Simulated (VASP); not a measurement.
## CdGeAs2: molecular dynamics

How do the atoms of CdGeAs2 move at these temperatures? The start is a computed cell from the Materials Project.

Program: VASP 6.6.1. Level of theory: PBE with D3(BJ); plane waves and PAW (Cd, As, Ge). Results are calculated unless marked as measured.

## 1. The structure

It takes space group I-42d (No. 122, tetragonal). The conventional cell has a = 5.978 Å, b = 5.978 Å, c = 11.329 Å, α = 90.00°, β = 90.00°, γ = 90.00°. Nearest to Cd lie 4 As at 2.65 Å. Nearest to As lie 2 Ge at 2.45 Å and 2 Cd at 2.65 Å. Nearest to Ge lie 4 As at 2.45 Å. Farther neighbours are not listed.

As a file:

```xyz
8
Lattice="-2.9889 2.9889 5.6643 2.9889 -2.9889 5.6643 2.9889 2.9889 -5.6643" Properties=species:S:1:pos:R:3 pbc="T T T"
Cd    0.0000    0.0000    5.6643
Cd    2.9889    0.0000    2.8321
As    1.4944    1.3224   -1.4161
As    1.6665   -1.4944    7.0804
As    1.4944    1.6665    4.2482
As    1.3224    4.4833    1.4161
Ge    0.0000    2.9889    2.8321
Ge    0.0000    0.0000    0.0000
```

## 2. Relax the host

The later steps need the crystal at this functional's own lattice; a raised cutoff keeps the stress reliable while the cell changes.

Contents of INCAR:

```
SYSTEM = CdGeAs2
PREC = Accurate
ENCUT = 360
EDIFF = 1E-06
NELM = 120
ISMEAR = 0
SIGMA = 0.1
LREAL = .FALSE.
ALGO = Normal
GGA = PE
IVDW = 12
NBANDS = 34
LORBIT = 11
LWAVE = .FALSE.
LCHARG = .FALSE.
KPAR = 4
LASPH = .TRUE.
IBRION = 2
NSW = 40
ISIF = 3
EDIFFG = -0.02
POTIM = 0.4
```

Contents of POSCAR:

```
CdGeAs2
1.0
   -2.9888745628      2.9888745628      5.6642966801
    2.9888745628     -2.9888745628      5.6642966801
    2.9888745628      2.9888745628     -5.6642966801
Cd As Ge
2 4 2
Direct
    0.5000000000      0.5000000000      0.0000000000
    0.2500000000      0.7500000000      0.5000000000
    0.0962175700      0.1250000000      0.4712175700
    0.3750000000      0.9037824300      0.0287824300
    0.6537824300      0.6250000000      0.5287824300
    0.8750000000      0.3462175700      0.9712175700
    0.7500000000      0.2500000000      0.5000000000
    0.0000000000      0.0000000000      0.0000000000
```

Contents of KPOINTS:

```
Automatic mesh
0
Gamma
5 5 5
0 0 0
```

Potentials, in the order of the species: Cd, As and Ge (PBE family, release 64).

Run with:

```sh
$ mpirun -np 4 vasp_std
```

The log of the run:

```text
[banner, memory and clock lines left out]
running    4 mpi-ranks, on    1 nodes
 distrk:  each k-point on    1 cores,    4 groups
 distr:  one band on    1 cores,    1 groups

 POSCAR found type information on POSCAR CdAsGe
 POSCAR found :  3 types and       8 ions
 LDA part: xc-table for (Slater+PW92), standard interpolation
 POSCAR, INCAR and KPOINTS ok, starting setup
 FFT: planning ... GRIDC
 FFT: planning ... GRID_SOFT
 FFT: planning ... GRID
 WAVECAR not read
 entering main loop
       N       E                     dE             d eps       ncg     rms          rms(c)
DAV:   1     0.228543502068E+03    0.22854E+03   -0.18461E+04  1224   0.992E+02
DAV:   2    -0.167605768744E+02   -0.24530E+03   -0.23863E+03  1390   0.249E+02
DAV:   3    -0.305580852564E+02   -0.13798E+02   -0.13674E+02  1496   0.585E+01
DAV:   4    -0.307119075656E+02   -0.15382E+00   -0.15356E+00  1430   0.571E+00
DAV:   5    -0.307136470556E+02   -0.17395E-02   -0.17388E-02  1472   0.573E-01    0.862E+00
DAV:   6    -0.299236019843E+02    0.79005E+00   -0.16825E+00  1406   0.117E+01    0.668E+00
DAV:   7    -0.298422592802E+02    0.81343E-01   -0.77056E-01  1408   0.405E+00    0.258E+00
DAV:   8    -0.298403473698E+02    0.19119E-02   -0.90386E-02  1348   0.285E+00    0.528E-01
DAV:   9    -0.298407326219E+02   -0.38525E-03   -0.12921E-02  1384   0.125E+00    0.122E-01
DAV:  10    -0.298406890656E+02    0.43556E-04   -0.20874E-03  1404   0.451E-01    0.593E-02
DAV:  11    -0.298408716964E+02   -0.18263E-03   -0.72852E-04  1384   0.156E-01    0.310E-02
DAV:  12    -0.298408473600E+02    0.24336E-04   -0.18104E-04  1400   0.127E-01    0.181E-02
DAV:  13    -0.298408555137E+02   -0.81537E-05   -0.25128E-05  1352   0.424E-02    0.760E-03
DAV:  14    -0.298408534729E+02    0.20408E-05   -0.87263E-06  1466   0.319E-02    0.133E-03
DAV:  15    -0.298408535779E+02   -0.10499E-06   -0.17462E-06   866   0.587E-03
   1 F= -.32518830E+02 E0= -.32518520E+02  d E =-.325188E+02
 curvature:   0.00 expect dE= 0.000E+00 dE for cont linesearch  0.000E+00
 trial: gam= 0.00000 g(F)=  0.492E-02 g(S)=  0.151E-03 ort = 0.000E+00 (trialstep = 0.100E+01)
 search vector abs. value=  0.507E-02
 bond charge predicted
       N       E                     dE             d eps       ncg     rms          rms(c)
DAV:   1    -0.298471817561E+02   -0.63283E-02   -0.94296E-02  1242   0.145E+00    0.191E-01
DAV:   2    -0.298475136891E+02   -0.33193E-03   -0.67309E-03  1498   0.430E-01    0.470E-02
DAV:   3    -0.298474813052E+02    0.32384E-04   -0.17553E-04  1396   0.823E-02    0.282E-02
DAV:   4    -0.298474700431E+02    0.11262E-04   -0.27040E-05  1432   0.304E-02    0.102E-02
DAV:   5    -0.298474673400E+02    0.27031E-05   -0.37915E-06  1202   0.147E-02    0.345E-03
DAV:   6    -0.298474671622E+02    0.17775E-06   -0.56243E-07   690   0.563E-03
   2 F= -.32522867E+02 E0= -.32522575E+02  d E =-.403654E-02
 trial-energy change:   -0.004037  1 .order   -0.004048   -0.005068   -0.003029
 step:   2.6327(harm=  2.4855)  dis= 0.01813  next Energy=   -32.525289 (dE=-0.646E-02)
 bond charge predicted
       N       E                     dE             d eps       ncg     rms          rms(c)
DAV:   1    -0.298531091046E+02   -0.56418E-02   -0.25121E-01  1232   0.236E+00    0.313E-01
DAV:   2    -0.298540059504E+02   -0.89685E-03   -0.17954E-02  1484   0.701E-01    0.772E-02
DAV:   3    -0.298539236275E+02    0.82323E-04   -0.46545E-04  1382   0.134E-01    0.462E-02
DAV:   4    -0.298538985070E+02    0.25120E-04   -0.72429E-05  1422   0.495E-02    0.167E-02
DAV:   5    -0.298538937935E+02    0.47135E-05   -0.10310E-05  1406   0.240E-02    0.562E-03
DAV:   6    -0.298538935286E+02    0.26491E-06   -0.14119E-06   698   0.899E-03
   3 F= -.32525090E+02 E0= -.32524825E+02  d E =-.626028E-02
 curvature:  -1.23 expect dE=-0.700E-03 dE for cont linesearch -0.195E-04
 ZBRENT: interpolating
 opt :   2.4930  next Energy=   -32.525110 (dE=-0.628E-02)
 bond charge predicted
       N       E                     dE             d eps       ncg     rms          rms(c)
DAV:   1    -0.298535478766E+02    0.34592E-03   -0.18305E-03  1240   0.201E-01    0.265E-02
DAV:   2    -0.298535540133E+02   -0.61367E-05   -0.12943E-04  1492   0.603E-02    0.655E-03
DAV:   3    -0.298535538389E+02    0.17441E-06   -0.33475E-06  1152   0.116E-02
   4 F= -.32525110E+02 E0= -.32524843E+02  d E =-.627997E-02
 curvature:  -1.25 expect dE=-0.633E-03 dE for cont linesearch -0.476E-08
 trial: gam= 0.10086 g(F)=  0.711E-05 g(S)=  0.500E-03 ort =-0.439E-05 (trialstep = 0.130E+01)
 search vector abs. value=  0.557E-03
 bond charge predicted
       N       E                     dE             d eps       ncg     rms          rms(c)
DAV:   1    -0.298477908036E+02    0.57632E-02   -0.88811E-02  1382   0.246E+00    0.466E-01
DAV:   2    -0.298442675773E+02    0.35232E-02   -0.10587E-02  1320   0.114E+00    0.158E-01
DAV:   3    -0.298439168023E+02    0.35078E-03   -0.12081E-03  1328   0.233E-01    0.145E-01
DAV:   4    -0.298438652569E+02    0.51545E-04   -0.27129E-04  1400   0.128E-01    0.295E-02
DAV:   5    -0.298438504879E+02    0.14769E-04   -0.61380E-05  1326   0.818E-02    0.968E-03
DAV:   6    -0.298438502698E+02    0.21810E-06   -0.12574E-05  1388   0.219E-02    0.422E-03
DAV:   7    -0.298438507563E+02   -0.48650E-06   -0.14808E-06   860   0.841E-03
   5 F= -.32525340E+02 E0= -.32525076E+02  d E =-.229433E-03
 trial-energy change:   -0.000229  1 .order   -0.000222   -0.000657    0.000213
 step:   0.9924(harm=  0.9807)  dis= 0.00095  next Energy=   -32.525365 (dE=-0.254E-03)
 reached required accuracy - stopping structural energy minimisation
```

Run time: 2 min. Hardware: 4 MPI ranks of Intel Xeon Platinum 8259CL at 2.50GHz (Skylake/Cascade Lake), shared host; peak memory 1.5 GiB; 7.3 min of CPU time.

The logs omit lines about the potential files and the build; timing stands in the text.

Parts of OUTCAR (step 2):

```text
ion  position               nearest neighbor table
   1  0.500  0.500  0.000-   5 2.65   4 2.65   6 2.65   3 2.65
   2  0.250  0.750  0.500-   4 2.65   3 2.65   5 2.65   6 2.65
   3  0.096  0.125  0.471-   7 2.45   8 2.45   1 2.65   2 2.65
   4  0.375  0.904  0.029-   7 2.45   8 2.45   1 2.65   2 2.65
   5  0.654  0.625  0.529-   8 2.45   7 2.45   2 2.65   1 2.65
   6  0.875  0.346  0.971-   7 2.45   8 2.45   2 2.65   1 2.65
   7  0.750  0.250  0.500-   4 2.45   3 2.45   5 2.45   6 2.45
   8  0.000  0.000  0.000-   5 2.45   4 2.45   3 2.45   6 2.45

  LATTYP: Found a body centered tetragonal cell.
 ALAT       =     5.9777491256
 C/A-ratio  =     1.8951269319

 Subroutine GETGRP returns: Found  8 space group operations
 (whereof  4 operations were pure point group operations)

The static configuration has the point symmetry S_4 .
 The point group associated with its full space group is D_2d.

 Found     18 irreducible k-points:

   k-points           NKPTS =     18   k-points in BZ     NKDIM =     18   number of bands    NBANDS=     34

   dimension x,y,z NGX =    48 NGY =   48 NGZ =   48
   dimension x,y,z NGXF=    96 NGYF=   96 NGZF=   96

   ENCUT  =  360.0 eV  26.46 Ry    5.14 a.u.  10.93 10.93 10.93*2*pi/ulx,y,z

   NELECT =      52.0000    total number of electrons

 k-points in reciprocal lattice and weights: Automatic mesh
   0.00000000  0.00000000  0.00000000       0.008
   0.20000000 -0.00000000  0.00000000       0.064
   0.40000000 -0.00000000  0.00000000       0.064
   0.20000000  0.20000000  0.00000000       0.064
   0.40000000  0.20000000  0.00000000       0.128
  -0.40000000  0.20000000  0.00000000       0.128
  -0.20000000  0.20000000  0.00000000       0.032
   0.40000000  0.40000000  0.00000000       0.064
  -0.40000000  0.40000000  0.00000000       0.032
[...]
-0.40000000  0.40000000  0.40000000       0.032
  -0.40000000 -0.40000000  0.40000000       0.016

 Edisp (eV)   -2.67156

 average (electrostatic) potential at core
       1 -38.9032       2 -38.9032       3 -51.7036       4 -51.7036       5 -51.7036
       6 -51.7036       7 -34.2888       8 -34.2888

 E-fermi :   2.7124

 k-point     1 :       0.0000    0.0000    0.0000
  band No.  band energies     occupation
    ...
     22       0.5400      2.00000
     23       0.5400      2.00000
     24       2.4875      1.99853
     25       2.5677      1.95937
     26       2.5677      1.95937
     27       2.8001      0.21497
     28       4.0249      0.00000
     29       4.4007      0.00000
     30       5.6026      0.00000
     31       5.6026      0.00000
    ...

 k-point     2 :       0.2000   -0.0000    0.0000
  band No.  band energies     occupation
    ...
     22       0.5281      2.00000
     23       0.6207      2.00000
     24       1.0141      2.00000
     25       2.1308      2.00000
     26       2.5429      1.98348
     27       3.8946      0.00000
     28       4.6116      0.00000
     29       4.8960      0.00000
     30       5.2957      0.00000
     31       5.6108      0.00000
    ...

 k-point     3 :       0.4000   -0.0000    0.0000
  band No.  band energies     occupation
    ...
     22       0.0893      2.00000
     23       0.5138      2.00000
     24       1.3151      2.00000
     25       1.4442      2.00000
     26       2.1568      2.00000
     27       4.4055      0.00000
     28       4.6467      0.00000
     29       5.3514      0.00000
     30       5.9691      0.00000
     31       6.1718      0.00000
    ...

 Edisp (eV)   -2.68149

  Total       0.05185     0.05185     0.08338     0.00000     0.00000     0.00000
  in kB       0.41094     0.41094     0.66081     0.00000     0.00000     0.00000
  external pressure =        0.49 kB  Pullay stress =        0.00 kB

  energy-cutoff  :      360.00
  volume of cell :      202.17
      direct lattice vectors                 reciprocal lattice vectors
    -2.989558516  2.989558516  5.655044031     0.000000000  0.167248775  0.088416641
     2.989558516 -2.989558516  5.655044031     0.167248775  0.000000000  0.088416641
     2.989558516  2.989558516 -5.655044031     0.167248775  0.167248775  0.000000000

 POSITION                                       TOTAL-FORCE (eV/Angst)
 -----------------------------------------------------------------------------------
      0.00000      0.00000      5.65504        -0.000000      0.000000     -0.000000
      2.98956      0.00000      2.82752         0.000000      0.000000      0.000000
      1.49478      1.34110     -1.41376         0.000000     -0.001935      0.000000
      1.64846     -1.49478      7.06881         0.001935      0.000000      0.000000
      1.49478      1.64846      4.24128         0.000000      0.001935      0.000000
      1.34110      4.48434      1.41376        -0.001935      0.000000      0.000000
      0.00000      2.98956      2.82752         0.000000      0.000000      0.000000
      0.00000      0.00000     -0.00000         0.000000      0.000000      0.000000
 -----------------------------------------------------------------------------------
    total drift:                                0.000005      0.000005      0.000004

  FREE ENERGIE OF THE ION-ELECTRON SYSTEM (eV)
  ---------------------------------------------------
  free  energy   TOTEN  =       -32.5253395191 eV

  energy  without entropy=      -32.5248120975  energy(sigma->0) =      -32.52507581

 reached required accuracy - stopping structural energy minimisation

 total charge
# of ion       s       p       d       tot
------------------------------------------
    1        0.496   0.357   9.499  10.352
    2        0.496   0.357   9.499  10.352
    3        1.233   1.526   0.031   2.789
    4        1.233   1.526   0.031   2.789
    5        1.233   1.526   0.031   2.789
    6        1.233   1.526   0.031   2.789
    7        1.129   1.141   0.087   2.356
    8        1.129   1.141   0.087   2.356
--------------------------------------------------
tot          8.180   9.101  19.294  36.575

[... 3 further parts left out ...]
```

CONTCAR:

```
CdGeAs2
   1.00000000000000
    -2.9895585156956157    2.9895585156956157    5.6550440307501297
     2.9895585156956157   -2.9895585156956157    5.6550440307501297
     2.9895585156956157    2.9895585156956157   -5.6550440307501297
  Cd              As              Ge
     2     4     2
Direct
     0.5000000000000000    0.5000000000000000    0.0000000000000000
     0.2500000000000000    0.7500000000000000    0.5000000000000000
     0.0992967990432295    0.1250000000000000    0.4742967990432295
     0.3750000000000000    0.9007032009567706    0.0257032009567705
     0.6507032009567706    0.6250000000000000    0.5257032009567706
     0.8750000000000000    0.3492967990432295    0.9742967990432294
     0.7500000000000000    0.2500000000000000    0.5000000000000000
     0.0000000000000000    0.0000000000000000    0.0000000000000000
```

The gap is read on the k-mesh alone, so it is an upper bound where the band edges lie off the mesh. The data set Ge keeps the semicore shell frozen, which is cheaper and a little less accurate. The run keeps the 8 symmetry operations of its start, so it cannot find a distortion of lower symmetry.

Relaxation path:

```csv
step,energy less that of the first step (eV),largest force (eV/Å),pressure (GPa),volume (Å³)
1,0.0000,0.1785,0.05,202.41
2,-0.0040,0.1095,-0.03,202.58
3,-0.0063,0.0029,-0.15,202.87
4,-0.0063,0.0068,-0.15,202.84
5,-0.0065,0.0019,0.05,202.17
```

```csv
"conventional cell, symmetrised",before,after,change
a (Å),5.978,5.979,+0.0 %
b (Å),5.978,5.979,+0.0 %
c (Å),11.329,11.310,-0.2 %
volume (Å³/atom),25.30,25.27,-0.1 %
```

The atoms that moved most (Å, as changes of fractional coordinates times the final cell):

```csv
atom,dx,dy,dz,length
As3,0.000,0.018,0.000,0.018
As6,0.018,0.000,0.000,0.018
As4,-0.018,0.000,0.000,0.018
As5,0.000,-0.018,0.000,0.018
```

Final coordinates:

```xyz
8
Lattice="-2.9896 2.9896 5.6550 2.9896 -2.9896 5.6550 2.9896 2.9896 -5.6550" Properties=species:S:1:pos:R:3 pbc="T T T"
Cd    0.0000    0.0000    5.6550
Cd    2.9896    0.0000    2.8275
As    1.4948    1.3411   -1.4138
As    1.6485   -1.4948    7.0688
As    1.4948    1.6485    4.2413
As    1.3411    4.4843    1.4138
Ge    0.0000    2.9896    2.8275
Ge    0.0000    0.0000    0.0000
```

This step gave:

```yaml
electronic_cycles: 37
electrons: 52
free_energy_toten: -32.53 eV
energy_at_zero_smearing: -32.53 eV
fermi_energy: 2.712 eV
labelled_metallic_from_the_levels_on_this_mesh: no
gap_on_the_k_mesh: 0.2324 eV
least_direct_gap_on_the_k_mesh: 0.2324 eV
```

The run ended after 5 ionic steps, 0.007 eV below its first step, once forces and stress met EDIFFG = -0.02.

[end of part 1 of 3]

[Lines on the potential files, build, host, timing and source positions are cut from VASP's logs without a mark.]

[Logs are printed without paths, hosts, clocks, repeated set-up lines and the standing remarks that a program may print on its own settings, such as how far it seeks lower states.]

[Hosts, paths, dates, database ids (printed as entryN), source tags and the programs' standing remarks are cut or masked in the printed files.]

[Runs that stopped without an error message from VASP are left out.]
